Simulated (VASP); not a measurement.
# Hg3Pd (Pm-3m) in VASP: single point with r2SCAN

Aim: the single point of Hg3Pd with r2SCAN.

Everything below comes from runs of VASP 6.6.1. Logs are shortened: lines on timing, memory, paths and dates and some standing lists are left out, and cuts for length are marked.

### Step 1. The cell of the first run

It takes space group Pm-3m (No. 221, cubic). Conventional cell: a = 4.365 Å, b = 4.365 Å, c = 4.365 Å, α = 90.00°, β = 90.00°, γ = 90.00°. Within 4.1 Å of Hg (site symmetry 4/mmm) lie 8 Hg at 3.09 Å and 4 Pd at 3.09 Å. Pd (site symmetry m-3m) has 12 Hg at 3.09 Å within 4.1 Å.

### Step 2. Single point, r2SCAN

POSCAR

```
Hg3Pd
1.0
    4.3649500000      0.0000000000      0.0000000000
    0.0000000000      4.3649500000      0.0000000000
    0.0000000000      0.0000000000      4.3649500000
Hg Pd
3 1
Direct
    0.5000000000      0.0000000000      0.5000000000
    0.0000000000      0.5000000000      0.5000000000
    0.5000000000      0.5000000000      0.0000000000
    0.0000000000      0.0000000000      0.0000000000
```

INCAR.step1

```
SYSTEM = Hg3Pd
PREC = Accurate ; ENCUT = 550
ISMEAR = -1 ; SIGMA = 0.05
LREAL = .False. ; LASPH = .True.
NELM = 120 ; NBANDS = 31
GGA = PE ; ALGO = Normal
EDIFF = 1E-5 ; LWAVE = .True.
LCHARG = .False. ; GGA_COMPAT = .False.
```

INCAR.step2

```
SYSTEM = Hg3Pd
PREC = Accurate ; ENCUT = 550
EDIFF = 1E-6 ; ISMEAR = -1
SIGMA = 0.05 ; LREAL = .False.
LASPH = .True. ; NELM = 120
ALGO = Normal ; ISIF = 2
LWAVE = .False. ; LCHARG = .False.
METAGGA = R2SCAN ; LMIXTAU = .True.
NBANDS = 31 ; ISTART = 1
GGA_COMPAT = .False.
```

KPOINTS

```
Automatic mesh
0
Gamma
  6 6 6
  0 0 0
```

Potentials or basis: VASP PAW PBE potentials, release 64 (Hg, Pd).

Launch:

```
cat potpaw_PBE.64/Hg/POTCAR potpaw_PBE.64/Pd/POTCAR > POTCAR
cp INCAR.step1 INCAR
mpirun -np 1 vasp_std > vasp.out
cp INCAR.step2 INCAR
mpirun -np 1 vasp_std > vasp.out
```

OUTCAR:

```text
SYSTEM = Hg3Pd
   PREC = Accurate
   ENCUT = 550
   EDIFF = 1E-6
   ISMEAR = -1
   LREAL = .False.
   LASPH = .True.
   NELM = 120
   ISIF = 2
   METAGGA = R2SCAN
   ISTART = 1

 ion  position               nearest neighbor table
   1  0.500  0.000  0.500-   2 3.09   3 3.09   4 3.09   3 3.09   4 3.09   2 3.09   3 3.09   3 3.09
                             2 3.09   4 3.09   4 3.09   2 3.09
   2  0.000  0.500  0.500-   1 3.09   3 3.09   4 3.09   3 3.09   4 3.09   1 3.09   4 3.09   4 3.09
                             1 3.09   3 3.09   3 3.09   1 3.09
   3  0.500  0.500  0.000-   1 3.09   2 3.09   4 3.09   1 3.09   2 3.09   1 3.09   4 3.09   1 3.09
                             2 3.09   4 3.09   2 3.09   4 3.09
   4  0.000  0.000  0.000-   1 3.09   2 3.09   3 3.09   1 3.09   2 3.09   2 3.09   3 3.09   2 3.09
                             1 3.09   3 3.09   1 3.09   3 3.09

  LATTYP: Found a simple cubic cell.
 ALAT       =     4.3649500000

  Lattice vectors:

 A1 = (   4.3649500000,   0.0000000000,   0.0000000000)
 A2 = (   0.0000000000,   4.3649500000,   0.0000000000)
 A3 = (   0.0000000000,   0.0000000000,   4.3649500000)

Analysis of symmetry for initial positions (statically):
=====================================================================
 Subroutine PRICEL returns:
 Original cell was already a primitive cell.

 Routine SETGRP: Setting up the symmetry group for a
 simple cubic supercell.

 Subroutine GETGRP returns: Found 48 space group operations
 (whereof 48 operations were pure point group operations)
 out of a pool of 48 trial point group operations.

The static configuration has the point symmetry O_h .

Analysis of symmetry for dynamics (positions and initial velocities):
=====================================================================
 Subroutine PRICEL returns:
 Original cell was already a primitive cell.

 Routine SETGRP: Setting up the symmetry group for a
 simple cubic supercell.

 Subroutine GETGRP returns: Found 48 space group operations
 (whereof 48 operations were pure point group operations)
 out of a pool of 48 trial point group operations.

The dynamic configuration has the point symmetry O_h .

 Subroutine INISYM returns: Found 48 space group operations
 (whereof 48 operations are pure point group operations),
 and found     1 'primitive' translations

----------------------------------------------------------------------------------------

                                     Primitive cell

  volume of cell :      83.1645

  direct lattice vectors                    reciprocal lattice vectors
     4.364950000  0.000000000  0.000000000     0.229097699  0.000000000  0.000000000
     0.000000000  4.364950000  0.000000000     0.000000000  0.229097699  0.000000000
     0.000000000  0.000000000  4.364950000     0.000000000  0.000000000  0.229097699

  length of vectors
     4.364950000  4.364950000  4.364950000     0.229097699  0.229097699  0.229097699

  position of ions in fractional coordinates (direct lattice)
     0.500000000  0.000000000  0.500000000
     0.000000000  0.500000000  0.500000000
     0.500000000  0.500000000  0.000000000
     0.000000000  0.000000000  0.000000000

  ion indices of the primitive-cell ions
   primitive index   ion index
                 1           1
                 2           2
                 3           3
                 4           4

----------------------------------------------------------------------------------------

 KPOINTS: Automatic mesh

Automatic generation of k-mesh.
 Grid dimensions read from file:
 generate k-points for:    6    6    6

 Generating k-lattice:

  Cartesian coordinates                     Fractional coordinates (reciprocal lattice)
     0.038182950  0.000000000  0.000000000     0.166666667  0.000000000  0.000000000
     0.000000000  0.038182950  0.000000000     0.000000000  0.166666667  0.000000000
     0.000000000  0.000000000  0.038182950     0.000000000  0.000000000  0.166666667

  Length of vectors
     0.038182950  0.038182950  0.038182950

  Shift w.r.t. Gamma in fractional coordinates (k-lattice)
     0.000000000  0.000000000  0.000000000

 Subroutine IBZKPT returns following result:
 ===========================================

 Found     20 irreducible k-points:

 Following reciprocal coordinates:
            Coordinates               Weight
  0.000000  0.000000  0.000000      1.000000
  0.166667  0.000000  0.000000      6.000000
  0.333333  0.000000  0.000000      6.000000
  0.500000  0.000000  0.000000      3.000000
  0.166667  0.166667  0.000000     12.000000
  0.333333  0.166667  0.000000     24.000000
[... 12 lines left out ...]
  0.500000  0.500000  0.333333      6.000000
  0.500000  0.500000  0.500000      1.000000
   k-points           NKPTS =     20   k-points in BZ     NKDIM =     20   number of bands    NBANDS=     31
   number of dos      NEDOS =    301   number of ions     NIONS =      4
   total plane-waves  NPLWV =  46656
   dimension x,y,z NGX =    36 NGY =   36 NGZ =   36
   dimension x,y,z NGXF=    72 NGYF=   72 NGZF=   72
   ions per type =               3   1
   NGX,Y,Z   is equivalent  to a cutoff of  13.71, 13.71, 13.71 a.u.
   NGXF,Y,Z  is equivalent  to a cutoff of  27.42, 27.42, 27.42 a.u.
 SYSTEM =  Hg3Pd
   PREC   = accura    normal or accurate (medium, high low for compatibility)
   ISTART =      1    job   : 0-new  1-cont  2-samecut
   ICHARG =      0    charge: 1-file 2-atom 10-const
   ISPIN  =      1    spin polarized calculation?
   LNONCOLLINEAR =      F non collinear calculations
   LSORBIT =      F    spin-orbit coupling
   LASPH  =      T    aspherical Exc in radial PAW
   ENCUT  =  550.0 eV  40.42 Ry    6.36 a.u.   8.35  8.35  8.35*2*pi/ulx,y,z
   NELM   =    120;   NELMIN=  2; NELMDL=  0     # of ELM steps
   EDIFF  = 0.1E-05   stopping-criterion for ELM
   LREAL  =      F    real-space projection
   EDIFFG = 0.1E-04   stopping-criterion for IOM
   NSW    =      0    number of steps for IOM
   IBRION =     -1    ionic relax: 0-MD 1-quasi-New 2-CG
   NFREE  =      0    steps in history (QN), initial steepest desc. (CG)
   ISIF   =      2    stress and relaxation
   ISYM   =      2    0-nonsym 1-usesym 2-fastsym
   POTIM  = 0.5000    time-step for ionic-motion
   TEBEG  =    0.0;   TEEND  =   0.0 temperature during run
   PSTRESS=    0.0 pullay stress
   NELECT =      46.0000    total number of electrons
   NUPDOWN=      -1.0000    fix difference up-down
   EMIN   =  10.00;   EMAX   =-10.00  energy-range for DOS
   EFERMI =   0.00;   METHOD = LEGACY
   ISMEAR =    -1;   SIGMA  =   0.05  broadening in eV -4-tet -1-fermi 0-gaus
   EFERMI_NEDOS =   21; number of points for ismear=-14 and -15
   IALGO  =     38    algorithm
   IMIX   =      4    mixing-type and parameters
     AMIX     =   0.40;   BMIX     =  1.00
     AMIX_MAG =   1.60;   BMIX_MAG =  1.00
  volume/ion in A,a.u.               =      20.79       140.31
  Fermi-wavevector in a.u.,A,eV,Ry     =   1.343842  2.539493 24.570910  1.805911
  Thomas-Fermi vector in A             =   2.471883
   LORBIT       =      0    0 simple, 1 ext, 2 COOP (PROOUT), +10 PAW based schemes
   METAGGA = R2SCAN    functional components
   LHFCALC =     F    Hartree Fock is set to
   AEXX    =    0.0000 exact exchange contribution
   IVDW    =     0    specifies the selected vdW correction
   LEPSILON=     F    determine dielectric tensor
   LRPA    =     F    only Hartree local field effects (RPA)
 non-spin polarized calculation
  energy-cutoff  :      550.00
  volume of cell :       83.16
 maximum number of plane-waves:      2469
 NGX is ok and might be reduce to    36
   NGX = 17   NGY = 17   NGZ = 17

 number of electron      46.0000010 magnetization

 Free energy of the ion-electron system (eV)
  ---------------------------------------------------
  ext. energy  EPLUGINS =         0.00000000
  ---------------------------------------------------
  free energy    TOTEN  =      -170.80709370 eV

  energy without entropy =     -170.78303448  energy(sigma->0) =     -170.79506409

 E-fermi :   4.2870     XC(G=0): -12.1786

 val. band max:        4.1986338860   @ k =   0.3333   0.1667   0.0000
 cond. band min:       4.3076014279   @ k =   0.5000   0.3333   0.3333
 fundamental gap:      0.1089675419
 Fermi energy:         4.2869692723

 k-point     1 :       0.0000    0.0000    0.0000
  band No.  band energies     occupation
      1      -5.4568      2.00000
      2      -4.4716      2.00000
      3      -4.4058      2.00000
      4      -4.4058      2.00000
      5      -4.4058      2.00000
      6      -4.1161      2.00000
[... 23 lines left out ...]
     30      12.2911      0.00000
     31      13.2266      0.00000

 k-point     2 :       0.1667    0.0000    0.0000
  band No.  band energies     occupation
      1      -5.2197      2.00000
      2      -4.3633      2.00000
      3      -4.3386      2.00000
      4      -4.2948      2.00000
      5      -4.2948      2.00000
      6      -4.0580      2.00000
[... 23 lines left out ...]
     30      11.8631      0.00000
     31      12.4055      0.00000

 k-point     3 :       0.3333    0.0000    0.0000
  band No.  band energies     occupation
      1      -4.6593      2.00000
      2      -4.2665      2.00000
      3      -4.0905      2.00000
      4      -3.9758      2.00000
      5      -3.9758      2.00000
      6      -3.7289      2.00000
[... 23 lines left out ...]
     30      11.2244      0.00000
     31      13.4491      0.00000

 k-point     4 :       0.5000    0.0000    0.0000
  band No.  band energies     occupation
      1      -4.3384      2.00000
      2      -4.2098      2.00000
      3      -4.0154      2.00000
      4      -3.6054      2.00000
      5      -3.6054      2.00000
      6      -3.3935      2.00000
[... 23 lines left out ...]
     30      10.9450      0.00000
     31      15.8981      0.00000

 k-point     5 :       0.1667    0.1667    0.0000
  band No.  band energies     occupation
      1      -5.0110      2.00000
      2      -4.2968      2.00000
      3      -4.2195      2.00000
      4      -4.2124      2.00000
      5      -4.1955      2.00000
      6      -3.9708      2.00000
[... 23 lines left out ...]
     30      12.4065      0.00000
     31      12.7709      0.00000
[... 406 lines left out ...]
     30      14.8538      0.00000
     31      16.0321      0.00000

 k-point    18 :       0.5000    0.3333    0.3333
  band No.  band energies     occupation
      1      -4.4338      2.00000
      2      -4.2982      2.00000
      3      -4.1604      2.00000
      4      -4.1001      2.00000
      5      -3.6317      2.00000
      6      -3.5813      2.00000
[... 23 lines left out ...]
     30      16.4554      0.00000
     31      16.4925      0.00000

 k-point    19 :       0.5000    0.5000    0.3333
  band No.  band energies     occupation
      1      -4.3981      2.00000
      2      -4.3981      2.00000
      3      -4.3787      2.00000
      4      -4.1950      2.00000
      5      -3.5786      2.00000
      6      -3.5786      2.00000
[... 23 lines left out ...]
     30      17.0123      0.00000
     31      17.0123      0.00000

 k-point    20 :       0.5000    0.5000    0.5000
  band No.  band energies     occupation
      1      -4.5025      2.00000
      2      -4.5025      2.00000
      3      -4.5025      2.00000
      4      -4.2977      2.00000
      5      -3.5833      2.00000
      6      -3.5833      2.00000
[... 23 lines left out ...]
     30      18.5114      0.00000
     31      18.5196      0.00000

------------------------ aborting loop because EDIFF is reached ----------------------------------------

  FORCE on cell =-STRESS in cart. coord.  units (eV):
  Direction    XX          YY          ZZ          XY          YZ          ZX
  --------------------------------------------------------------------------------------
  -------------------------------------------------------------------------------------
  Total       -1.1897788     -1.1897788     -1.1897788      0.0000000      0.0000000     -0.0000000
  in kB      -22.9212869    -22.9212869    -22.9212869      0.0000000      0.0000000     -0.0000000
  external PRESSURE =     -22.9212869 kB  Pullay stress =       0.0000000 kB

 VOLUME and BASIS-vectors are now :
 -----------------------------------------------------------------------------
  energy-cutoff  :      550.00
  volume of cell :       83.16
      direct lattice vectors                 reciprocal lattice vectors
     4.364950000  0.000000000  0.000000000     0.229097699  0.000000000  0.000000000
     0.000000000  4.364950000  0.000000000     0.000000000  0.229097699  0.000000000
     0.000000000  0.000000000  4.364950000     0.000000000  0.000000000  0.229097699

 POSITION                                       TOTAL-FORCE (eV/Angst)
 -----------------------------------------------------------------------------------
      2.18248      0.00000      2.18248         0.000000      0.000000      0.000000
      0.00000      2.18248      2.18248         0.000000      0.000000      0.000000
      2.18248      2.18248      0.00000         0.000000      0.000000      0.000000
      0.00000      0.00000      0.00000         0.000000      0.000000      0.000000
 -----------------------------------------------------------------------------------
    total drift:                                0.000000      0.000000      0.000000

  FREE ENERGIE OF THE ION-ELECTRON SYSTEM (eV)
  ---------------------------------------------------
  free  energy   TOTEN  =      -170.8070937017 eV

  energy  without entropy=     -170.7830344796  energy(sigma->0) =     -170.79506409
```

Run time: 2.9 min. Hardware: 1 thread of Intel Xeon 8481C, shared host; peak memory 0.24 GiB.

Results:

```
Free energy            : -170.8071 eV
Pressure               : -2.3 GPa
Band gap on the k mesh : zero (bands 23 and 24 overlap by 2.35 eV)
```

Caveat: the PAW data sets were made with another functional, which shifts forces and pressure a little; spin-orbit coupling is left out, which moves the levels of the heavy elements.

The gap in the log of VASP goes by the Fermi energy; the results here count the filled bands.